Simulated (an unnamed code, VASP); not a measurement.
# PbS (Galena) in two plane-wave programs, part 2 of 2

One calculation is typed for both programs; each brings its own data sets. How far apart do they land? The cell is taken from a series of runs on this material, whose earlier steps may have relaxed, scaled, displaced or heated it; both programs get it as it stands.

VASP 6.6.1 and the unnamed code.

So far: The starting structure; VASP: relaxation of cell and atoms, LDA, spin-orbit coupling.

### Step 3. The unnamed code: relaxation of cell and atoms, LDA, spin-orbit coupling

Level of this step: the unnamed code beside VASP: Kohn-Sham DFT, plane waves, LDA, spin-orbit coupling (unnamed code).

The unnamed code runs on its PAW fully relativistic soft_1 files.

The same cell, functional (in two slightly different forms), mesh and smearing now go to the unnamed code, which takes its cutoff from its data sets.

input.yaml

```yaml
crystal:
  lattice:
    - [0.0, 2.9231465012, 2.9231465012]
    - [2.9231465012, 0.0, 2.9231465012]
    - [2.9231465012, 2.9231465012, 0.0]
  atoms:
    - { symbol: Pb, position: [0.0, 0.0, 0.0] }
    - { symbol: S, position: [0.5, 0.5, 0.5] }
kpoints:
  mp_grid: { grid: [12, 12, 12] }
hamiltonian:
  xc: lda
  pseudopotentials: { kind: paw_fr, paw: { folder: soft_1 }, xc_functional: pbe }
scf:
  occupations: { method: gaussian, width: 0.01 }
  lower_state_search: "off"
output:
  forces: true
  stress: true
  eigenvalues: true
magnetization:
  noncollinear: true
  spin_orbit: true
relax:
  adjacent_minimum: "off"
  f_tol: 0.001
  max_steps: 60
  cell: { stress_tol: 0.01 }
```

On the command line:

```
dft run input.yaml --threads 18 --pin off --max-ram 92160MiB --backend cuda --events-out ev --progress --plain --runs-dir out --max-vram 78GiB
```

Numbers of over 12 decimals in the logs are rounded to 6 here.

The log of the run:

```text
Engine: dft, aarch64-unknown-linux-gnu
Pseudopotentials: kind: paw_fr
Pseudopotential: Pb, paw, valence charge 14, recommended cutoff 420 eV (normal), soft_1/Pb.paw
Pseudopotential: S, paw, valence charge 6, recommended cutoff 420 eV (normal), soft_1/S.paw
Functional definition: SPW92
  exchange = slater_x
  correlation = pw_c
non-collinear run that drives no moment, with spin-orbit: no starting moment large enough to seed its density (crystal.atoms[].spin), no starting occupations that ask for one, no magnetisation constraint and no magnetic field, so the semilocal B_xc is pinned to zero
[...]
Crystal: 2 atoms, lattice volume = 49.955 Å³
Basis set: ecut = 420 eV, 941 PW (Γ)
Bands: 28, of which v1, the nominal top of the filled ones, is band 20 counted from 1 (19 counted from 0)
Symmetry: 48 space group operations + 48 with time reversal
Magnetic group: BNS 225.117 (UNI 1619), of the structure as read, at distance tolerance 3.7e-5 Å
k-points: 72 of 1728
Projection manifold: j_resolved (fully-relativistic pseudo-atomic orbitals)
Non-local potential: Pb, projectors of the file, resolved by j, l = 0: 2, l = 1: 4, l = 2: 4, l = 3: 2
Non-local potential: S, projectors of the file, resolved by j, l = 0: 2, l = 1: 4, l = 2: 2
PAW form: soft (Blöchl's): semilocal exchange-correlation on the pseudo side does not see the compensation charge
PAW frozen core: Pb, regenerated for the run's functional, and the local potential with it (the file was generated under x = pbe(κ = 0.804, μ = 0.219515), c = pbe(β = 0.066725))
PAW frozen core: S, regenerated for the run's functional, and the local potential with it (the file was generated under x = pbe(κ = 0.804, μ = 0.219515), c = pbe(β = 0.066725))
PAW one-centre angular grid: Pb, 590 points (default); XC on 64 Gauss nodes
PAW one-centre angular grid: S, 110 points (default); XC on 64 Gauss nodes
Initial density: superposition of atomic densities (chi_scale 0.1, normalization cell, long waves kept (reshape's long-wave potential 0.00 eV rms))
Initial wavefunctions: pseudopotential atomic-orbital guess
[...]
Functional: x = slater, c = lda
SCF iter   1: F=—  HF=-12511.671789 eV  |F-HF|=—  |Δ(HF+E_count)|=         —  Δρ=2.53e-2  dr2=6.83e-1  dr2_m=0.00e0 (ungated)  ethr=3.10e-3  |M|=0.00e0 ∫|m|=0.00e0 μB  |m|>n=0.0e0 m-floor=0.0e0 τ_xc=0.0e0  β_m=0.30  ⟨swp⟩=10.9  Hψ=6886  notcnv=0
preconditioner: auto → Kerker (q_TF=auto, 2.342 Å⁻¹)  [metal: Δε(μ)=0.006 eV  Ē_g=15.255 eV  σ=0.010 eV  W_gap=0.33  n_scr=14 (ndim 8)  ℏωp=23.5 eV  f_vac=0.000  D(μ)=0.48/eV (n_scr^D=0)]
spin=Noncollinear: Kerker preconditioning applied to the charge; magnetization (m_x, m_y, m_z) channels mix plain (no charge-response kernel on spin).
SCF iter   2: F=—  HF=-12511.565391 eV  |F-HF|=—  |Δ(HF+E_count)|=   1.06e-1  Δρ=1.75e-2  dr2=3.20e-1  dr2_m=0.00e0 (ungated)  ethr=3.10e-3  |M|=0.00e0 ∫|m|=0.00e0 μB  |m|>n=0.0e0 m-floor=0.0e0 τ_xc=0.0e0  β_m=0.61  ⟨swp⟩=1.1  Hψ=1305  notcnv=0  defer=36
preconditioner: auto → none  [insulator: Δε(μ)=0.132 eV  Ē_g=15.264 eV  σ=0.010 eV  W_gap=1.00  n_scr=14 (ndim 8)  ℏωp=23.5 eV  f_vac=0.000  D(μ)=0.00/eV (n_scr^D=0)  ε∞_Penn≈3.4]
SCF iter   3: F=—  HF=-12511.482563 eV  |F-HF|=—  |Δ(HF+E_count)|=   8.28e-2  Δρ=2.84e-3  dr2=3.57e-3  dr2_m=0.00e0 (ungated)  ethr=1.60e-3  |M|=0.00e0 ∫|m|=0.00e0 μB  |m|>n=0.0e0 m-floor=0.0e0 τ_xc=0.0e0  β_m=0.71  ⟨swp⟩=3.0  Hψ=1515  notcnv=0  defer=110
[...]
SCF iter   7: F=-12511.482139 eV  HF=-12511.482139 eV  |F-HF|=4.66e-9  |Δ(HF+E_count)|=   1.51e-7  Δρ=3.28e-6  dr2=6.31e-9  dr2_m=0.00e0 (ungated)  ethr=5.00e-10  |M|=0.00e0 ∫|m|=0.00e0 μB  |m|>n=0.0e0 m-floor=0.0e0 τ_xc=0.0e0  ⟨swp⟩=12.2  Hψ=5701  notcnv=0
SCF 1 converged in 7 iterations: F = -12511.482139 eV  dr2 = 6.31e-9
  greatest PAW one-centre occupation: 0.980 electrons in one spin orbital (limit 2), on the Pb atom at site 0 (counted from 0), in its partial waves of l = 2
relax step   1: F+E_penalty+E_count = -12511.48213855 eV  Δ(F+E_penalty+E_count) = +0.000e0 eV  max|allowed force component| = 2.156e-29 eV/Å  Δτ_max = 0.0000 Å  P = -0.556 GPa  Ω = 49.955 Å³  (7 SCF iters, dr2 threshold 1.00e-7 eV, accepted)
[...]
relax step   2: F+E_penalty+E_count = -12511.48283668 eV  Δ(F+E_penalty+E_count) = -6.981e-4 eV  max|allowed force component| = 1.170e-29 eV/Å  Δτ_max = 0.0000 Å  P = +0.409 GPa  Ω = 49.207 Å³  energy of the carried Pulay correction = +3.227e-4 eV  (4 SCF iters, dr2 threshold 2.00e-7 eV, accepted)
[...]
relax step   3: F+E_penalty+E_count = -12511.48309263 eV  Δ(F+E_penalty+E_count) = -2.560e-4 eV  max|allowed force component| = 2.136e-30 eV/Å  Δτ_max = 0.0000 Å  P = -0.006 GPa  Ω = 49.521 Å³  energy of the carried Pulay correction = +1.867e-4 eV  (4 SCF iters, dr2 threshold 2.00e-7 eV, accepted)
[...]
relax step   4: F+E_penalty+E_count = -12511.48289809 eV  Δ(F+E_penalty+E_count) = +1.945e-4 eV  max|allowed force component| = 2.432e-30 eV/Å  Δτ_max = 0.0000 Å  P = -0.008 GPa  Ω = 49.521 Å³  stress off target by 7.66e-3 GPa  SCF on the basis re-selected at this cell (its energy is not comparable with the rows above)  (6 SCF iters)
basis re-selected at this cell: Δ(F+E_penalty+E_count) = +1.945e-4 eV, ΔP = -0.002 GPa vs the last step (what re-selecting the basis moved, of the pressure what is left beyond the Pulay correction that the steps carried, after the strain that the cell walked since its last selection, with what the two solves' SCF thresholds leave and, on support functions, any second-order correction that the steps lacked; it is no m [...]
SCF converged after 6 iterations
Magnetization: |M| = 0.0000 μB,  M = (+0.0000, +0.0000, +0.0000) μB
Absolute magnetization: 0.0000 μB (∫|m|)
  site 0: m = (+0.0000, +0.0000, +0.0000) μB, |m| = 0.0000 μB  (R = 1.20 Å)
  site 1: m = (+0.0000, +0.0000, +0.0000) μB, |m| = 0.0000 μB  (R = 1.20 Å)
Free energy (F): -12511.482898 eV
Harris-Foulkes:  -12511.482898 eV  (|F-HF|=3.64e-12)
Internal energy: -12511.482898 eV  (E = F + TS)
E sigma→0 (E₀):  -12511.482898 eV
Fermi energy:    8.915337 eV
--- Per-component energies (eV) ---
  E_band       = -44.254904
  E_kinetic    = 400.885327
  E_local      = -1153.895044  (includes V_loc(G=0)·N_el)
  E_nonlocal   = 342.996279
  E_hartree    = 433.008269
  E_xc         = -294.324365
  E_vxc        = -223.832493  (∫ρ·V_xc dr)
  E_paw        = -10700.374908  (= ΣΔE_a)
  E_vpaw       = -276.425504  (= ΣTr[D̂ρ^β])
  E_aug_tail   = -0.000007  (compensation charges beyond the density's cutoff)
  E_ewald      = -1539.885859
  E_core_change = 0.107411  (= ΣΔE_core)
  E_smearing   = -0.000000  (= −TS)
  E_closure    = 0.000000  (closes the sum)
  Σ components = -12511.482898   (vs F -12511.482898, Δ=0.00e0)
--- Forces (eV/Å), atoms counted from 1 ---
  atom   1  Pb    -0.00000000     0.00000000     0.00000000
  atom   2  S      0.00000000    -0.00000000    -0.00000000
  max |Σ_I F_I| component: 1.77e-30 eV/Å
--- Stress (GPa, compression-positive) ---
       -0.007656      -0.000000      -0.000000
       -0.000000      -0.007656      -0.000000
       -0.000000       0.000000      -0.007656
  P = ⅓ Tr σ = -0.0077 GPa (-0.077 kbar)
--- Band table (eV; the first three rows and the last of 72) ---
  k-point 0: bands = [... 16 lower, 6.7194, 6.7194, 6.7194, 6.7194, 12.4975, 12.4975, 15.0839, 15.0839, ... 4 higher]
  k-point 1: bands = [... 16 lower, 6.7367, 6.7367, 6.8738, 6.8738, 12.1676, 12.1676, 14.2310, 14.2310, ... 4 higher]
  k-point 2: bands = [... 16 lower, 6.7879, 6.7879, 7.2848, 7.2848, 11.4262, 11.4262, 13.0577, 13.0577, ... 4 higher]
  k-point 71: bands = [... 16 lower, 4.3219, 4.3219, 7.9341, 7.9341, 10.8379, 10.8379, 13.5153, 13.5153, ... 4 higher]
--- Relaxed structure (3 steps of the walk, 3 accepted, 1 SCFs on fresh bases) ---
  F+E_penalty+E_count = -12511.48289809 eV   max|allowed force component| = 2.432e-30 eV/Å   (the final SCF, on the basis selected at the relaxed cell)
  cell:  # Å, volume = 49.5213 Å³
    - [0, 2.914655, 2.914655]
    - [2.914655, 0, 2.914655]
    - [2.914655, 2.914655, 0]
  atoms:
    - { symbol: Pb, position: [0, 0, 0] }
    - { symbol: S, position: [0.5, 0.5, 0.5] }
```

The job ended after 11 s (1 × NVIDIA GB200 (shared by up to 2 runs) with 18 threads of Arm Neoverse V2, shared host; peak memory 1.1 GiB).

### Step 4. Comparison

Known differences besides the potentials themselves: spin-orbit coupling enters by fully relativistic files in the unnamed code and inside the spheres in VASP; the two LDA forms differ slightly; the cutoff is 420 eV in the unnamed code and 500 eV in VASP; VASP's log shows a relativistic correction to its local exchange, the unnamed code's none; the unnamed code adds a Pulay correction to the stress that steers its cell, VASP none. Total energies have different zeros and are not compared.

Compared:

```csv
quantity,unnamed code,VASP,difference
volume (Å³),49.52,49.68,-0.33 %
"edge a after relaxation, in the typed setting (Å)",4.122,4.126,-0.11 %
```

### Step 5. What came out

```yaml
difference_in_volume_relaxation_of_cell_and_atoms_lda_spin_orbit_coupling: -0.33 %
```

In words: The difference in volume is -0.33 % (relaxation of cell and atoms, LDA, spin-orbit coupling), within the 1.2 % picked in this series as the mark of a large difference, as far as the stopping tolerances let one tell. Such differences can come from data sets, numerical settings and the points named under the comparisons, not from the functional's error against experiment.

[Lines on the potential files, build, host, timing and source positions are cut from VASP's logs without a mark.]

[Logs are printed without paths, hosts, clocks, repeated set-up lines and the standing remarks that a program may print on its own settings, such as how far it seeks lower states.]

[Hosts, paths, dates, database ids (printed as entryN), source tags and the programs' standing remarks are cut or masked in the printed files.]

[VASP runs that did not converge can be left out without a line of their own.]
